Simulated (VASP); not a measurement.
## A VASP study of Te2Mo (PBE): structure first, properties next

What structure and properties does PBE give Te2Mo, and how near are they to the measured ones? The steps: full relaxation (PBE), second relaxation, single point with fields (PBE), band structure (PBE), total and projected DOS (PBE), vibrations at Γ (PBE), dielectric tensor and Born charges (PBE), optical spectrum (PBE) and band structure (PBE + SOC). Left out of this account: 1 further run (relaxation: it shows nothing beyond the runs told). The start is a cell from a database of measured crystal structures.

Program: VASP 6.6.1. Level of theory: PBE; plane waves and PAW (Te, Mo_sv), in the first sound run; inputs show where later runs differ. Results are calculated unless marked as measured.

The experiments to compare with:

“MBE growth of 2H-MoTe2 and 1T'-MoTe2 on 3D substrates” (2017, arxiv:1705.00651) quotes from earlier work for MoTe2, 2H (bulk crystal, literature): lattice constant a 3.52085 Å [literature value quoted for comparison]; lattice constant c 13.9664 Å [literature value quoted for comparison].

For MoTe2, 2H (alpha) (exfoliated flakes 32 nm to 20 um thick, from chemical vapour transport crystal, 300 K), “Surface transport and band gap structure of exfoliated 2H-MoTe2 crystals” (2014, arxiv:1407.1219) gives, by optical transmission spectroscopy: band gap (indirect optical gap from extrapolated square root of absorption …) 0.88 ± 0.05 eV [Extrapolated absorption onset; value is gap plus or minus an unresolved phonon energy …].

For MoTe2, 2H (commercial single crystal, edge plane, 300 K), “Polarization analysis of first- and second-order Raman scattering from MoTe2 single crystal” (2016, arxiv:1612.06218) gives, by micro-Raman, 632.8 nm, backscattering: Raman mode (E1g at Gamma) 119.6 cm⁻¹ [seen only in the edge-plane configuration, unlike the basal-plane values of the other …]; Raman mode (A1g at Gamma) 173.3 cm⁻¹.

## 1. The starting structure

Before any relaxation, the start is as follows. Symmetry: P6_3/mmc, No. 194, hexagonal system. Conventional cell: a = 3.518 Å, b = 3.518 Å, c = 13.974 Å, α = 90.00°, β = 90.00°, γ = 120.00°. Nearest to Te lie 3 Mo at 2.72 Å. Mo has 6 Te at 2.72 Å nearest. Farther neighbours and most contacts between anions are not listed.

As a file:

```xyz
6
Lattice="3.5182 0.0000 0.0000 -1.7591 3.0469 0.0000 0.0000 0.0000 13.9736" Properties=species:S:1:pos:R:3 pbc="T T T"
Te    0.0000    2.0312    8.6776
Te    1.7591    1.0156    1.6908
Te    0.0000    2.0312   12.2828
Te    1.7591    1.0156    5.2960
Mo    0.0000    2.0312    3.4934
Mo    1.7591    1.0156   10.4802
```

## 2. Full relaxation (PBE)

Properties are meant for the cell that this level of theory prefers, so cell and atoms are relaxed first (ISIF = 3) until forces and stress are small; EDIFFG sets the threshold. PBE, the usual starting point, adds the gradient of the density.

The input, INCAR:

```
SYSTEM = Te2Mo
PREC = Accurate
ENCUT = 400
EDIFF = 1E-06
NELM = 100
ISMEAR = 0
SIGMA = 0.05
LREAL = .FALSE.
ALGO = Normal
GGA = PE
NBANDS = 32
LASPH = .TRUE.
LORBIT = 11
LWAVE = .FALSE.
LCHARG = .FALSE.
KPAR = 4
IBRION = 2
NSW = 60
ISIF = 3
EDIFFG = -0.01
```

The input, POSCAR:

```
Te2Mo
1.0
    3.5182000000      0.0000000000      0.0000000000
   -1.7591000000      3.0468505756      0.0000000000
    0.0000000000      0.0000000000     13.9736000000
Te Mo
4 2
Direct
    0.3333333333      0.6666666667      0.6210000000
    0.6666666667      0.3333333333      0.1210000000
    0.3333333333      0.6666666667      0.8790000000
    0.6666666667      0.3333333333      0.3790000000
    0.3333333333      0.6666666667      0.2500000000
    0.6666666667      0.3333333333      0.7500000000
```

The input, KPOINTS:

```
Automatic mesh
0
Gamma
6 6 2
0 0 0
```

PAW data sets: Te and Mo_sv (PBE family, release 64).

On the command line:

```bash
$ mpirun -np 4 vasp_std
```

The log of the run:

```text
[banner, memory and clock lines left out]
running    4 mpi-ranks, on    1 nodes
 distrk:  each k-point on    1 cores,    4 groups
 distr:  one band on    1 cores,    1 groups

 POSCAR found type information on POSCAR TeMo
 POSCAR found :  2 types and       6 ions
 LDA part: xc-table for (Slater+PW92), standard interpolation
 POSCAR, INCAR and KPOINTS ok, starting setup
 FFT: planning ... GRIDC
 FFT: planning ... GRID_SOFT
 FFT: planning ... GRID
 WAVECAR not read
 entering main loop
       N       E                     dE             d eps       ncg     rms          rms(c)
DAV:   1     0.329509309673E+03    0.32951E+03   -0.24395E+04  1096   0.119E+03
DAV:   2    -0.179970407678E+02   -0.34751E+03   -0.33913E+03  1128   0.302E+02
DAV:   3    -0.367706023162E+02   -0.18774E+02   -0.18561E+02  1112   0.590E+01
DAV:   4    -0.372273392298E+02   -0.45674E+00   -0.45552E+00  1128   0.931E+00
DAV:   5    -0.372395478104E+02   -0.12209E-01   -0.12206E-01  1184   0.153E+00    0.217E+01
DAV:   6    -0.364701216836E+02    0.76943E+00   -0.81956E+00  1032   0.142E+01    0.897E+00
DAV:   7    -0.364069134680E+02    0.63208E-01   -0.76807E+00   992   0.114E+01    0.630E+00
DAV:   8    -0.359867304913E+02    0.42018E+00   -0.16149E+00  1096   0.585E+00    0.300E+00
DAV:   9    -0.359887817592E+02   -0.20513E-02   -0.22893E-01  1104   0.217E+00    0.116E+00
DAV:  10    -0.359824657827E+02    0.63160E-02   -0.43459E-02  1088   0.108E+00    0.314E-01
DAV:  11    -0.359827920673E+02   -0.32628E-03   -0.23059E-03  1112   0.242E-01    0.217E-01
DAV:  12    -0.359826874549E+02    0.10461E-03   -0.26561E-04  1024   0.835E-02    0.141E-01
DAV:  13    -0.359826627218E+02    0.24733E-04   -0.10999E-04  1104   0.544E-02    0.588E-02
DAV:  14    -0.359826640227E+02   -0.13009E-05   -0.75071E-06   976   0.107E-02    0.460E-02
DAV:  15    -0.359826630010E+02    0.10217E-05   -0.15717E-06   768   0.617E-03    0.227E-02
DAV:  16    -0.359826619292E+02    0.10718E-05   -0.21560E-06   720   0.706E-03    0.661E-03
DAV:  17    -0.359826618643E+02    0.64917E-07   -0.26699E-07   568   0.247E-03
   1 F= -.35982662E+02 E0= -.35982662E+02  d E =-.359827E+02
 curvature:   0.00 expect dE= 0.000E+00 dE for cont linesearch  0.000E+00
 trial: gam= 0.00000 g(F)=  0.732E-02 g(S)=  0.161E+00 ort = 0.000E+00 (trialstep = 0.100E+01)
 search vector abs. value=  0.168E+00
 bond charge predicted
       N       E                     dE             d eps       ncg     rms          rms(c)
DAV:   1    -0.384284586777E+02   -0.24458E+01   -0.49365E+01   960   0.510E+01    0.117E+01
DAV:   2    -0.381833345177E+02    0.24512E+00   -0.40549E+01  1048   0.307E+01    0.928E+00
DAV:   3    -0.359774028954E+02    0.22059E+01   -0.87640E+00  1016   0.121E+01    0.421E+00
DAV:   4    -0.359767261133E+02    0.67678E-03   -0.56595E-01  1056   0.270E+00    0.180E+00
DAV:   5    -0.359368627978E+02    0.39863E-01   -0.11975E-01   944   0.203E+00    0.670E-01
DAV:   6    -0.359354495751E+02    0.14132E-02   -0.14756E-02  1232   0.567E-01    0.514E-01
DAV:   7    -0.359356450880E+02   -0.19551E-03   -0.38687E-03  1152   0.252E-01    0.222E-01
DAV:   8    -0.359354730257E+02    0.17206E-03   -0.60584E-04  1152   0.133E-01    0.148E-01
DAV:   9    -0.359354631443E+02    0.98814E-05   -0.97269E-05  1128   0.425E-02    0.482E-02
DAV:  10    -0.359354637108E+02   -0.56652E-06   -0.15005E-05  1008   0.152E-02    0.488E-02
DAV:  11    -0.359354649156E+02   -0.12047E-05   -0.59855E-07   544   0.411E-03    0.312E-02
DAV:  12    -0.359354654847E+02   -0.56911E-06   -0.52965E-07   528   0.310E-03
   2 F= -.35935465E+02 E0= -.35935465E+02  d E =0.471964E-01
[... from here on, the cycles between the ionic steps are left out ...]
   3 F= -.36013790E+02 E0= -.36013790E+02  d E =-.311286E-01
   4 F= -.36013790E+02 E0= -.36013790E+02  d E =-.311279E-01
   5 F= -.36019243E+02 E0= -.36019243E+02  d E =-.545370E-02
   6 F= -.36023272E+02 E0= -.36023272E+02  d E =-.948258E-02
   7 F= -.36028188E+02 E0= -.36028188E+02  d E =-.491571E-02
   8 F= -.36037923E+02 E0= -.36037923E+02  d E =-.146511E-01
   9 F= -.36040830E+02 E0= -.36040830E+02  d E =-.175573E-01
  10 F= -.36041986E+02 E0= -.36041986E+02  d E =-.187137E-01
  11 F= -.36041917E+02 E0= -.36041917E+02  d E =0.695440E-04
  12 F= -.36043220E+02 E0= -.36043220E+02  d E =-.123394E-02
 curvature:  -1.11 expect dE=-0.135E-02 dE for cont linesearch -0.761E-06
 trial: gam= 0.25822 g(F)=  0.175E-04 g(S)=  0.120E-02 ort =-0.118E-03 (trialstep = 0.945E+00)
 search vector abs. value=  0.251E-02
 bond charge predicted
       N       E                     dE             d eps       ncg     rms          rms(c)
DAV:   1    -0.360546957322E+02   -0.11476E-01   -0.25809E-01   976   0.352E+00    0.793E-01
DAV:   2    -0.360492209143E+02    0.54748E-02   -0.10577E-01  1056   0.169E+00    0.518E-01
DAV:   3    -0.360442062896E+02    0.50146E-02   -0.29210E-02  1024   0.649E-01    0.228E-01
DAV:   4    -0.360440280740E+02    0.17822E-03   -0.16143E-03   960   0.186E-01    0.870E-02
DAV:   5    -0.360439066463E+02    0.12143E-03   -0.71584E-04  1056   0.143E-01    0.889E-02
DAV:   6    -0.360438889618E+02    0.17684E-04   -0.17469E-04  1168   0.509E-02    0.123E-02
DAV:   7    -0.360438869753E+02    0.19865E-05   -0.20515E-05  1024   0.209E-02    0.143E-02
DAV:   8    -0.360438874818E+02   -0.50647E-06   -0.10749E-06   496   0.494E-03
  13 F= -.36043887E+02 E0= -.36043887E+02  d E =-.667472E-03
 trial-energy change:   -0.000667  1 .order   -0.000652   -0.001118   -0.000186
 step:   1.1137(harm=  1.1337)  dis= 0.00489  next Energy=   -36.043904 (dE=-0.684E-03)
 reached required accuracy - stopping structural energy minimisation
```

Run time: 2.1 min. Hardware: 4 MPI ranks of Intel Xeon Platinum 8488C (Sapphire Rapids), shared host; peak memory 0.98 GiB; 7.6 min of CPU time.

Lines that name or quote the potential files are left out of all logs, and their timing lines are given in words.

OUTCAR, selected parts (step 2):

```text
ion  position               nearest neighbor table
   1  0.333  0.667  0.621-   6 2.72   6 2.72   6 2.72   3 3.61
   2  0.667  0.333  0.121-   5 2.72   5 2.72   5 2.72   4 3.61
   3  0.333  0.667  0.879-   6 2.72   6 2.72   6 2.72   1 3.61
   4  0.667  0.333  0.379-   5 2.72   5 2.72   5 2.72   2 3.61
   5  0.333  0.667  0.250-   2 2.72   4 2.72   2 2.72   4 2.72   2 2.72   4 2.72
   6  0.667  0.333  0.750-   1 2.72   3 2.72   1 2.72   3 2.72   1 2.72   3 2.72

  LATTYP: Found a hexagonal cell.
 ALAT       =     3.5182000000
 C/A-ratio  =     3.9718037633

 Subroutine GETGRP returns: Found 24 space group operations
 (whereof 12 operations were pure point group operations)

The static configuration has the point symmetry D_3d.
 The point group associated with its full space group is D_6h.

 Found     14 irreducible k-points:

   k-points           NKPTS =     14   k-points in BZ     NKDIM =     14   number of bands    NBANDS=     32

   dimension x,y,z NGX =    24 NGY =   24 NGZ =   96
   dimension x,y,z NGXF=    48 NGYF=   48 NGZF=  192

   ENCUT  =  400.0 eV  29.40 Ry    5.42 a.u.   5.74  5.74 22.79*2*pi/ulx,y,z

   NELECT =      52.0000    total number of electrons

 k-points in reciprocal lattice and weights: Automatic mesh
   0.00000000  0.00000000  0.00000000       0.014
   0.16666667  0.00000000  0.00000000       0.083
   0.33333333  0.00000000  0.00000000       0.083
   0.50000000  0.00000000  0.00000000       0.042
   0.16666667  0.16666667  0.00000000       0.083
   0.33333333  0.16666667  0.00000000       0.167
   0.33333333  0.33333333  0.00000000       0.028
   0.00000000  0.00000000  0.50000000       0.014
   0.16666667  0.00000000  0.50000000       0.083
[...]
0.33333333  0.16666667  0.50000000       0.167
   0.33333333  0.33333333  0.50000000       0.028

 average (electrostatic) potential at core
       1 -87.0268       2 -87.0268       3 -87.0268       4 -87.0268       5 -74.3316
       6 -74.3316

 E-fermi :   7.4740

 k-point     1 :       0.0000    0.0000    0.0000
  band No.  band energies     occupation
    ...
     22       6.2513      2.00000
     23       6.2513      2.00000
     24       6.3300      2.00000
     25       6.5202      2.00000
     26       7.1216      2.00000
     27      10.1228      0.00000
     28      10.1228      0.00000
     29      10.1915      0.00000
     30      10.1915      0.00000
     31      10.3648      0.00000
    ...

 k-point     2 :       0.1667    0.0000    0.0000
  band No.  band energies     occupation
    ...
     22       5.8221      2.00000
     23       6.0620      2.00000
     24       6.3667      2.00000
     25       6.7930      2.00000
     26       6.8048      2.00000
     27       8.9822      0.00000
     28       9.2445      0.00000
     29       9.2798      0.00000
     30       9.4638      0.00000
     31       9.6687      0.00000
    ...

 k-point     3 :       0.3333    0.0000    0.0000
  band No.  band energies     occupation
    ...
     22       5.9273      2.00000
     23       6.0787      2.00000
     24       6.2294      2.00000
     25       6.3968      2.00000
     26       6.4711      2.00000
     27       8.3864      0.00000
     28       8.7752      0.00000
     29       8.8605      0.00000
     30       8.9001      0.00000
     31       9.4069      0.00000
    ...

  Total        0.0499473      0.0499473      0.0536533      0.0000000      0.0000000      0.0000000
  in kB        0.4980290      0.4980290      0.5349815      0.0000000      0.0000000      0.0000000
  external PRESSURE =       0.5103465 kB  Pullay stress =       0.0000000 kB

  energy-cutoff  :      400.00
  volume of cell :      160.68
      direct lattice vectors                 reciprocal lattice vectors
     3.550868448  0.000000000  0.000000000     0.281621247  0.162594103 -0.000000000
    -1.775434224  3.075142282 -0.000000000    -0.000000000  0.325188205 -0.000000000
    -0.000000000  0.000000000 14.715262766    -0.000000000  0.000000000  0.067956653

 POSITION                                       TOTAL-FORCE (eV/Angst)
 -----------------------------------------------------------------------------------
     -0.00000      2.05009      9.22603         0.000000      0.000000     -0.001370
      1.77543      1.02505      1.86840         0.000000      0.000000     -0.001370
     -0.00000      2.05009     12.84686         0.000000     -0.000000      0.001370
      1.77543      1.02505      5.48923         0.000000      0.000000      0.001370
     -0.00000      2.05009      3.67882         0.000000     -0.000000      0.000000
      1.77543      1.02505     11.03645        -0.000000      0.000000      0.000000
 -----------------------------------------------------------------------------------
    total drift:                               -0.000000      0.000000     -0.000000

  FREE ENERGIE OF THE ION-ELECTRON SYSTEM (eV)
  ---------------------------------------------------
  free  energy   TOTEN  =       -36.0438874818 eV

  energy  without entropy=      -36.0438874818  energy(sigma->0) =      -36.04388748

 reached required accuracy - stopping structural energy minimisation

 total charge
# of ion       s       p       d       tot
------------------------------------------
    1        1.385   1.971   0.059   3.415
    2        1.385   1.971   0.059   3.415
    3        1.385   1.971   0.059   3.415
    4        1.385   1.971   0.059   3.415
    5        2.251   6.141   3.958  12.350
    6        2.251   6.141   3.958  12.350
--------------------------------------------------
tot         10.041  20.165   8.153  38.359

[... 3 further parts left out ...]
```

CONTCAR:

```
Te2Mo
   1.00000000000000
     3.5508684481357577    0.0000000000000000    0.0000000000000000
    -1.7754342240678789    3.0751422815879335   -0.0000000000000000
    -0.0000000000000000    0.0000000000000000   14.7152627660736677
  Te              Mo
     4     2
Direct
     0.3333333332999970    0.6666666667000030    0.6269703580638496
     0.6666666667000030    0.3333333332999970    0.1269703580638498
     0.3333333332999970    0.6666666667000030    0.8730296419361504
     0.6666666667000030    0.3333333332999970    0.3730296419361502
     0.3333333332999970    0.6666666667000030    0.2500000000000000
     0.6666666667000030    0.3333333332999970    0.7500000000000000
```

The gap is read on the k-mesh alone, so it is an upper bound where the band edges lie off the mesh. The bonds form layers, held to each other by dispersion, which PBE lacks, so the spacing between them is unreliable. The run keeps the 24 symmetry operations of its start, so it cannot find a distortion of lower symmetry.

Step by step:

```csv
step,energy less that of the first step (eV),largest force (eV/Å),pressure (GPa),volume (Å³)
1,0.0000,0.1948,2.74,149.79
2,0.0472,0.7457,-3.51,159.23
3,-0.0311,0.1914,0.11,153.34
4,-0.0311,0.1842,0.16,153.26
5,-0.0366,0.1344,0.10,154.05
6,-0.0406,0.0505,0.02,155.34
7,-0.0455,0.0575,-0.03,155.95
8,-0.0553,0.0780,-0.15,157.74
9,-0.0582,0.1161,-0.26,161.28
10,-0.0593,0.0979,-0.24,160.04
11,-0.0593,0.0802,0.62,160.00
12,-0.0606,0.0095,0.18,160.02
13,-0.0612,0.0014,0.05,160.68
```

```csv
"conventional cell, symmetrised",before,after,change
a (Å),3.518,3.551,+0.9 %
b (Å),3.518,3.551,+0.9 %
c (Å),13.974,14.715,+5.3 %
volume (Å³/atom),24.96,26.78,+7.3 %
```

The atoms that moved most (Å, as changes of fractional coordinates times the final cell):

```csv
atom,dx,dy,dz,length
Te2,0.000,0.000,0.088,0.088
Te4,0.000,0.000,-0.088,0.088
Te1,0.000,0.000,0.088,0.088
Te3,0.000,0.000,-0.088,0.088
```

Final coordinates:

```cif
data_structure
_symmetry_space_group_name_H-M 'P 1'
_symmetry_Int_Tables_number 1
_cell_length_a 3.5509
_cell_length_b 3.5509
_cell_length_c 14.7153
_cell_angle_alpha 90.000
_cell_angle_beta 90.000
_cell_angle_gamma 120.000
_cell_volume 160.68
loop_
_atom_site_label
_atom_site_type_symbol
_atom_site_fract_x
_atom_site_fract_y
_atom_site_fract_z
_atom_site_occupancy
Te1 Te 0.33333 0.66667 0.62697 1
Te2 Te 0.66667 0.33333 0.12697 1
Te3 Te 0.33333 0.66667 0.87303 1
Te4 Te 0.66667 0.33333 0.37303 1
Mo5 Mo 0.33333 0.66667 0.25000 1
Mo6 Mo 0.66667 0.33333 0.75000 1
```

A gap read on the k-mesh alone can miss the band edges.

Numbers from this step:

* electrons: 52
* bands: 32
* irreducible k-points: 14
* symmetry operations: 24
* free energy (TOTEN): -36.04 eV
* Fermi energy: 7.474 eV
* pressure: 0.05103 GPa
* metallic: no
* valence top at k: 0.3333, 0.3333, 0
* conduction bottom at k: 0.1667, 0.1667, 0
* least direct gap at k: 0.3333, 0.3333, 0
* SCF cycles over all ionic steps: 120
* gap on the k-mesh: 0.9769 eV
* least direct gap on the k-mesh: 1.020 eV

It ends with a largest force of 0.001 eV/Å and a pressure of 0.05 GPa. The volume lies +7.3 % from that of the database's start.

(Continued in part 2 of 8.)

[Lines on the potential files, build, host, timing and source positions are cut from VASP's logs without a mark.]

[Logs are printed without paths, hosts, clocks, repeated set-up lines and the standing remarks that a program may print on its own settings, such as how far it seeks lower states.]

[Hosts, paths, dates, database ids (printed as entryN), source tags and the programs' standing remarks are cut or masked in the printed files.]

[A measured line is paired with the nearest computed mode of its activity, which favours agreement.]

[In band tables of VASP the shares of atoms and orbitals are scaled to a sum of 1 inside the atoms' spheres.]
